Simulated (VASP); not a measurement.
# TiPd (P4/mmm) in VASP: a series of runs

Runs on TiPd. Level: r2SCAN. Tasks: single point.

All numbers are computed with VASP 6.6.1; they aren't measurements. Logs are shortened: lines on timing, memory, paths and dates and some standing lists are left out, and cuts for length are marked.

## (1) The cell of the first run

The structure is tetragonal, space group P4/mmm (No. 123). Conventional cell: a = 3.180 Å, b = 3.180 Å, c = 3.053 Å, α = 90.00°, β = 90.00°, γ = 90.00°. Ti (site symmetry 4/mmm) has 8 Pd at 2.72 Å and 6 Ti at 3.05 to 3.18 Å within 3.6 Å. Within 3.6 Å of Pd (site symmetry 4/mmm) lie 8 Ti at 2.72 Å and 6 Pd at 3.05 to 3.18 Å.

## (2) Single point, r2SCAN (strain -0.0400 x Voigt [0, 0, 1, 0, 0, 0])

Input file POSCAR:

```
TiPd
1.0
    3.1800000000      0.0000000000      0.0000000000
    0.0000000000      3.1800000000      0.0000000000
    0.0000000000      0.0000000000      3.0528000000
Ti Pd
1 1
Direct
    0.5000000000      0.5000000000      0.5000000000
    0.0000000000      0.0000000000      0.0000000000
```

Input file INCAR.step1:

```
SYSTEM = TiPd
ALGO = Normal ; EDIFF = 1E-4
ENCUT = 520 ; GGA = PE
ISMEAR = 0 ; LASPH = .TRUE.
LCHARG = .FALSE. ; LREAL = .FALSE.
LWAVE = .TRUE. ; NBANDS = 18
NELM = 80 ; PREC = Accurate
SIGMA = 0.15
```

Input file INCAR.step2:

```
SYSTEM = TiPd
ALGO = Normal ; EDIFF = 1E-6
ENCUT = 520 ; ISIF = 2
ISMEAR = 0 ; ISTART = 1
LASPH = .TRUE. ; LCHARG = .TRUE.
LELF = .TRUE. ; LMIXTAU = .TRUE.
LREAL = .FALSE. ; LVHAR = .TRUE.
LWAVE = .FALSE. ; METAGGA = R2SCAN
NBANDS = 18 ; NELM = 80
PREC = Accurate ; SIGMA = 0.15
```

Input file KPOINTS:

```
k-points
0
G
  16 16 16
  0 0 0
```

Potentials or basis: VASP PAW PBE potentials, release 64 (Ti_sv, Pd).

On the command line:

```
cat potpaw_PBE.64/Ti_sv/POTCAR potpaw_PBE.64/Pd/POTCAR > POTCAR
cp INCAR.step1 INCAR
mpirun -np 1 vasp_std > vasp.out
cp INCAR.step2 INCAR
mpirun -np 1 vasp_std > vasp.out
```

OUTCAR:

```text
SYSTEM = TiPd
   EDIFF = 1E-6
   ENCUT = 520
   ISIF = 2
   ISMEAR = 0
   ISTART = 1
   LASPH = .TRUE.
   LREAL = .FALSE.
   METAGGA = R2SCAN
   NELM = 80
   PREC = Accurate

 ion  position               nearest neighbor table
   1  0.500  0.500  0.500-   2 2.72   2 2.72   2 2.72   2 2.72   2 2.72   2 2.72   2 2.72   2 2.72

   2  0.000  0.000  0.000-   1 2.72   1 2.72   1 2.72   1 2.72   1 2.72   1 2.72   1 2.72   1 2.72

  LATTYP: Found a simple tetragonal cell.
 ALAT       =     3.1800000000
 C/A-ratio  =     0.9600000000

  Lattice vectors:

 A1 = (   3.1800000000,   0.0000000000,   0.0000000000)
 A2 = (   0.0000000000,   3.1800000000,   0.0000000000)
 A3 = (   0.0000000000,   0.0000000000,   3.0528000000)

Analysis of symmetry for initial positions (statically):
=====================================================================
 Subroutine PRICEL returns:
 Original cell was already a primitive cell.

 Routine SETGRP: Setting up the symmetry group for a
 simple tetragonal supercell.

 Subroutine GETGRP returns: Found 16 space group operations
 (whereof 16 operations were pure point group operations)
 out of a pool of 16 trial point group operations.

The static configuration has the point symmetry D_4h.

Analysis of symmetry for dynamics (positions and initial velocities):
=====================================================================
 Subroutine PRICEL returns:
 Original cell was already a primitive cell.

 Routine SETGRP: Setting up the symmetry group for a
 simple tetragonal supercell.

 Subroutine GETGRP returns: Found 16 space group operations
 (whereof 16 operations were pure point group operations)
 out of a pool of 16 trial point group operations.

The dynamic configuration has the point symmetry D_4h.

 Subroutine INISYM returns: Found 16 space group operations
 (whereof 16 operations are pure point group operations),
 and found     1 'primitive' translations

----------------------------------------------------------------------------------------

                                     Primitive cell

  volume of cell :      30.8711

  direct lattice vectors                    reciprocal lattice vectors
     3.180000000  0.000000000  0.000000000     0.314465409  0.000000000  0.000000000
     0.000000000  3.180000000  0.000000000     0.000000000  0.314465409  0.000000000
     0.000000000  0.000000000  3.052800000     0.000000000  0.000000000  0.327568134

  length of vectors
     3.180000000  3.180000000  3.052800000     0.314465409  0.314465409  0.327568134

  position of ions in fractional coordinates (direct lattice)
     0.500000000  0.500000000  0.500000000
     0.000000000  0.000000000  0.000000000

  ion indices of the primitive-cell ions
   primitive index   ion index
                 1           1
                 2           2

----------------------------------------------------------------------------------------

 KPOINTS: k-points

Automatic generation of k-mesh.
 Grid dimensions read from file:
 generate k-points for:   16   16   16

 Generating k-lattice:

  Cartesian coordinates                     Fractional coordinates (reciprocal lattice)
     0.019654088  0.000000000  0.000000000     0.062500000  0.000000000  0.000000000
     0.000000000  0.019654088  0.000000000     0.000000000  0.062500000  0.000000000
     0.000000000  0.000000000  0.020473008     0.000000000  0.000000000  0.062500000

  Length of vectors
     0.019654088  0.019654088  0.020473008

  Shift w.r.t. Gamma in fractional coordinates (k-lattice)
     0.000000000  0.000000000  0.000000000

 Subroutine IBZKPT returns following result:
 ===========================================

 Found    405 irreducible k-points:

 Following reciprocal coordinates:
            Coordinates               Weight
  0.000000  0.000000  0.000000      1.000000
  0.062500  0.000000  0.000000      4.000000
  0.125000  0.000000  0.000000      4.000000
  0.187500  0.000000  0.000000      4.000000
  0.250000  0.000000  0.000000      4.000000
  0.312500  0.000000  0.000000      4.000000
[... 16 lines left out ...]
  0.437500  0.125000  0.000000      8.000000
  0.500000  0.125000  0.000000      4.000000
 [... further k-points ...]
   k-points           NKPTS =    405   k-points in BZ     NKDIM =    405   number of bands    NBANDS=     18
   number of dos      NEDOS =    301   number of ions     NIONS =      2
   total plane-waves  NPLWV =  13824
   dimension x,y,z NGX =    24 NGY =   24 NGZ =   24
   dimension x,y,z NGXF=    48 NGYF=   48 NGZF=   48
   ions per type =               1   1
   NGX,Y,Z   is equivalent  to a cutoff of  12.55, 12.55, 13.07 a.u.
   NGXF,Y,Z  is equivalent  to a cutoff of  25.09, 25.09, 26.14 a.u.
 SYSTEM =  TiPd
   PREC   = accura    normal or accurate (medium, high low for compatibility)
   ISTART =      1    job   : 0-new  1-cont  2-samecut
   ICHARG =      0    charge: 1-file 2-atom 10-const
   ISPIN  =      1    spin polarized calculation?
   LNONCOLLINEAR =      F non collinear calculations
   LSORBIT =      F    spin-orbit coupling
   LASPH  =      T    aspherical Exc in radial PAW
   ENCUT  =  520.0 eV  38.22 Ry    6.18 a.u.   5.91  5.91  5.68*2*pi/ulx,y,z
   NELM   =     80;   NELMIN=  2; NELMDL=  0     # of ELM steps
   EDIFF  = 0.1E-05   stopping-criterion for ELM
   LREAL  =      F    real-space projection
   EDIFFG = 0.1E-04   stopping-criterion for IOM
   NSW    =      0    number of steps for IOM
   IBRION =     -1    ionic relax: 0-MD 1-quasi-New 2-CG
   NFREE  =      0    steps in history (QN), initial steepest desc. (CG)
   ISIF   =      2    stress and relaxation
   ISYM   =      2    0-nonsym 1-usesym 2-fastsym
   POTIM  = 0.5000    time-step for ionic-motion
   TEBEG  =    0.0;   TEEND  =   0.0 temperature during run
   PSTRESS=    0.0 pullay stress
   NELECT =      22.0000    total number of electrons
   NUPDOWN=      -1.0000    fix difference up-down
   EMIN   =  10.00;   EMAX   =-10.00  energy-range for DOS
   EFERMI =   0.00;   METHOD = LEGACY
   ISMEAR =     0;   SIGMA  =   0.15  broadening in eV -4-tet -1-fermi 0-gaus
   EFERMI_NEDOS =   21; number of points for ismear=-14 and -15
   IALGO  =     38    algorithm
   IMIX   =      4    mixing-type and parameters
     AMIX     =   0.40;   BMIX     =  1.00
     AMIX_MAG =   1.60;   BMIX_MAG =  1.00
  volume/ion in A,a.u.               =      15.44       104.16
  Fermi-wavevector in a.u.,A,eV,Ry     =   1.462283  2.763315 29.092964  2.138273
  Thomas-Fermi vector in A             =   2.578515
   LORBIT       =      0    0 simple, 1 ext, 2 COOP (PROOUT), +10 PAW based schemes
   METAGGA = R2SCAN    functional components
   LHFCALC =     F    Hartree Fock is set to
   AEXX    =    0.0000 exact exchange contribution
   IVDW    =     0    specifies the selected vdW correction
   LEPSILON=     F    determine dielectric tensor
   LRPA    =     F    only Hartree local field effects (RPA)
 non-spin polarized calculation
 Gauss-broadening in eV      SIGMA  =   0.15
  energy-cutoff  :      520.00
  volume of cell :       30.87
 maximum number of plane-waves:       856
 NGX is ok and might be reduce to    24
   NGX = 11   NGY = 11   NGZ = 11

 number of electron      21.9999992 magnetization

 Free energy of the ion-electron system (eV)
  ---------------------------------------------------
  ext. energy  EPLUGINS =         0.00000000
  ---------------------------------------------------
  free energy    TOTEN  =       -36.85575514 eV

  energy without entropy =      -36.82531558  energy(sigma->0) =      -36.84053536

 E-fermi :  10.2376     XC(G=0): -13.5577

 val. band max:       10.2365630319   @ k =   0.1875   0.0625   0.3750
 cond. band min:      10.2376368780   @ k =   0.3750   0.0000   0.4375
 fundamental gap:      0.0010738462
 Fermi energy:        10.2376163164

 k-point     1 :       0.0000    0.0000    0.0000
  band No.  band energies     occupation
      1     -49.7080      2.00000
      2     -24.8342      2.00000
      3     -24.8342      2.00000
      4     -24.7594      2.00000
      5       2.3011      2.00000
      6       4.5349      2.00000
[... 10 lines left out ...]
     17      18.3317      0.00000
     18      19.6607      0.00000

 k-point     2 :       0.0625    0.0000    0.0000
  band No.  band energies     occupation
      1     -49.7075      2.00000
      2     -24.8407      2.00000
      3     -24.8339      2.00000
      4     -24.7591      2.00000
      5       2.3752      2.00000
      6       4.5738      2.00000
[... 10 lines left out ...]
     17      18.5353      0.00000
     18      19.8418      0.00000

 k-point     3 :       0.1250    0.0000    0.0000
  band No.  band energies     occupation
      1     -49.7058      2.00000
      2     -24.8593      2.00000
      3     -24.8331      2.00000
      4     -24.7582      2.00000
      5       2.5933      2.00000
      6       4.6647      2.00000
[... 10 lines left out ...]
     17      19.0987      0.00000
     18      20.3544      0.00000

 k-point     4 :       0.1875    0.0000    0.0000
  band No.  band energies     occupation
      1     -49.7032      2.00000
      2     -24.8869      2.00000
      3     -24.8318      2.00000
      4     -24.7568      2.00000
      5       2.9418      2.00000
      6       4.7928      2.00000
[... 375 lines left out ...]
      4     -24.7500      2.00000
      5       4.4880      2.00000
      6       5.3672      2.00000
[... 10 lines left out ...]
     17      21.2907      0.00000
     18      24.6172      0.00000

 k-point    23 :       0.4375    0.1250    0.0000
  band No.  band energies     occupation
      1     -49.6911      2.00000
      2     -24.9929      2.00000
      3     -24.8485      2.00000
      4     -24.7490      2.00000
      5       4.7761      2.00000
      6       5.5172      2.00000
[... 10 lines left out ...]
     17      22.1390      0.00000
     18      24.1519      0.00000

 k-point    24 :       0.5000    0.1250    0.0000
  band No.  band energies     occupation
      1     -49.6905      2.00000
      2     -24.9992      2.00000
      3     -24.8481      2.00000
      4     -24.7486      2.00000
      5       4.8787      2.00000
      6       5.6193      2.00000
[... 10 lines left out ...]
     17      22.6612      0.00000
     18      23.6484      0.00000

 [... further k-points ...]

------------------------ aborting loop because EDIFF is reached ----------------------------------------

  FORCE on cell =-STRESS in cart. coord.  units (eV):
  Direction    XX          YY          ZZ          XY          YZ          ZX
  --------------------------------------------------------------------------------------
  -------------------------------------------------------------------------------------
  Total        0.8043014      0.8043014      0.4724034      0.0000000      0.0000000     -0.0000000
  in kB       41.7423410     41.7423410     24.5172076      0.0000000      0.0000000     -0.0000000
  external PRESSURE =      36.0006299 kB  Pullay stress =       0.0000000 kB

 VOLUME and BASIS-vectors are now :
 -----------------------------------------------------------------------------
  energy-cutoff  :      520.00
  volume of cell :       30.87
      direct lattice vectors                 reciprocal lattice vectors
     3.180000000  0.000000000  0.000000000     0.314465409  0.000000000  0.000000000
     0.000000000  3.180000000  0.000000000     0.000000000  0.314465409  0.000000000
     0.000000000  0.000000000  3.052800000     0.000000000  0.000000000  0.327568134

 POSITION                                       TOTAL-FORCE (eV/Angst)
 -----------------------------------------------------------------------------------
      1.59000      1.59000      1.52640         0.000000      0.000000      0.000000
      0.00000      0.00000      0.00000         0.000000      0.000000      0.000000
 -----------------------------------------------------------------------------------
    total drift:                                0.000000      0.000000     -0.000000

  FREE ENERGIE OF THE ION-ELECTRON SYSTEM (eV)
  ---------------------------------------------------
  free  energy   TOTEN  =       -36.8557551383 eV

  energy  without entropy=      -36.8253155774  energy(sigma->0) =      -36.84053536
```

Run time: 6.5 min. Hardware: 1 thread of Intel Xeon Platinum 8259CL at 2.50GHz (Skylake/Cascade Lake), shared host; peak memory 0.34 GiB.

Results:

```yaml
Free_energy: -36.8558 eV
Pressure: 3.6 GPa
Band_gap_on_the_k_mesh: zero (bands 11 and 12 overlap by 2.27 eV)
```

Caveat: the cell differs from its parent crystal (strain -0.0400 x Voigt [0, 0, 1, 0, 0, 0]); the cell stands under pressure; the PAW data sets were made with another functional, which shifts forces and pressure a little.

## (3) Single point, r2SCAN (strain -0.0300 x Voigt [0, 0, 1, 0, 0, 0])

POSCAR, as its differences from that of step 2:

```diff
@@ -4,3 +4,3 @@
     0.0000000000      3.1800000000      0.0000000000
-    0.0000000000      0.0000000000      3.0528000000
+    0.0000000000      0.0000000000      3.0846000000
 Ti Pd
```

Input file INCAR.step1:

```
SYSTEM = TiPd
PREC     = Accurate       ! precision mode
ENCUT    = 520            ! plane-wave cutoff, eV
ISMEAR   = 0              ! smearing method
SIGMA    = 0.15           ! smearing width, eV
LREAL    = .False.        ! projectors in reciprocal space
LASPH    = .True.         ! aspherical terms in the spheres
NELM     = 60             ! most SCF steps
NBANDS   = 18             ! bands
GGA      = PE             ! functional
ALGO     = Normal         ! electronic algorithm
EDIFF    = 1E-4           ! SCF threshold, eV
LWAVE    = .True.         ! write WAVECAR
LCHARG   = .False.        ! write CHGCAR
```

Input file INCAR.step2:

```
SYSTEM = TiPd
PREC     = Accurate       ! precision mode
ENCUT    = 520            ! plane-wave cutoff, eV
EDIFF    = 1E-6           ! SCF threshold, eV
ISMEAR   = 0              ! smearing method
SIGMA    = 0.15           ! smearing width, eV
LREAL    = .False.        ! projectors in reciprocal space
LASPH    = .True.         ! aspherical terms in the spheres
NELM     = 60             ! most SCF steps
ALGO     = Normal         ! electronic algorithm
ISIF     = 2              ! what is computed and relaxed
LWAVE    = .False.        ! write WAVECAR
LCHARG   = .False.        ! write CHGCAR
METAGGA  = R2SCAN         ! meta-GGA
LMIXTAU  = .True.       
NBANDS   = 18             ! bands
ISTART   = 1
```

Input file KPOINTS:

```
regular mesh
0
Gamma
  16 16 16
  0 0 0
```

Potentials or basis: VASP PAW PBE potentials, release 64 (Ti_sv, Pd).

On the command line:

```
cat potpaw_PBE.64/Ti_sv/POTCAR potpaw_PBE.64/Pd/POTCAR > POTCAR
cp INCAR.step1 INCAR
mpirun -np 1 vasp_std > vasp.out
cp INCAR.step2 INCAR
mpirun -np 1 vasp_std > vasp.out
```

Wall time 6.2 min (1 thread of Intel Xeon Platinum 8259CL at 2.50GHz (Skylake/Cascade Lake), shared host); peak memory 0.34 GiB.

Results (log left out):

- Free energy: -36.8593 eV
- Pressure: 1.8 GPa
- Band gap on the k mesh: zero (bands 11 and 12 overlap by 2.25 eV)

Stress tensor (GPa, compression positive):
```
2.24 0.00 0.00
0.00 2.24 0.00
0.00 0.00 0.96
```

Levels at points of the mesh, in eV from the Fermi level:
| k point | band 8 | band 9 | band 10 | band 11 | band 12 | band 13 | band 14 | band 15 |
| --- | --- | --- | --- | --- | --- | --- | --- | --- |
| (0.00, 0.00, 0.00) | -3.39 | -3.23 | -3.23 | 0.41 | 0.63 | 2.25 | 2.28 | 2.28 |
| (0.50, 0.00, 0.00) | -3.67 | -3.53 | -2.85 | -0.92 | -0.77 | 0.31 | 0.57 | 1.68 |
| (0.50, 0.50, 0.00) | -4.16 | -2.20 | -0.95 | 0.20 | 0.20 | 0.79 | 2.32 | 2.32 |
| (0.00, 0.00, 0.50) | -3.72 | -3.64 | -2.93 | -0.82 | -0.35 | 0.29 | 0.29 | 1.56 |
| (0.50, 0.00, 0.50) | -4.35 | -2.10 | -0.68 | 0.41 | 0.45 | 1.08 | 2.27 | 2.31 |
| (0.50, 0.50, 0.50) | -2.14 | -2.01 | -1.90 | -1.90 | -1.80 | 2.49 | 2.62 | 7.38 |

Caveat: the cell differs from its parent crystal (strain -0.0300 x Voigt [0, 0, 1, 0, 0, 0]); the PAW data sets were made with another functional, which shifts forces and pressure a little.

(Part 1 of 2 ends here.)
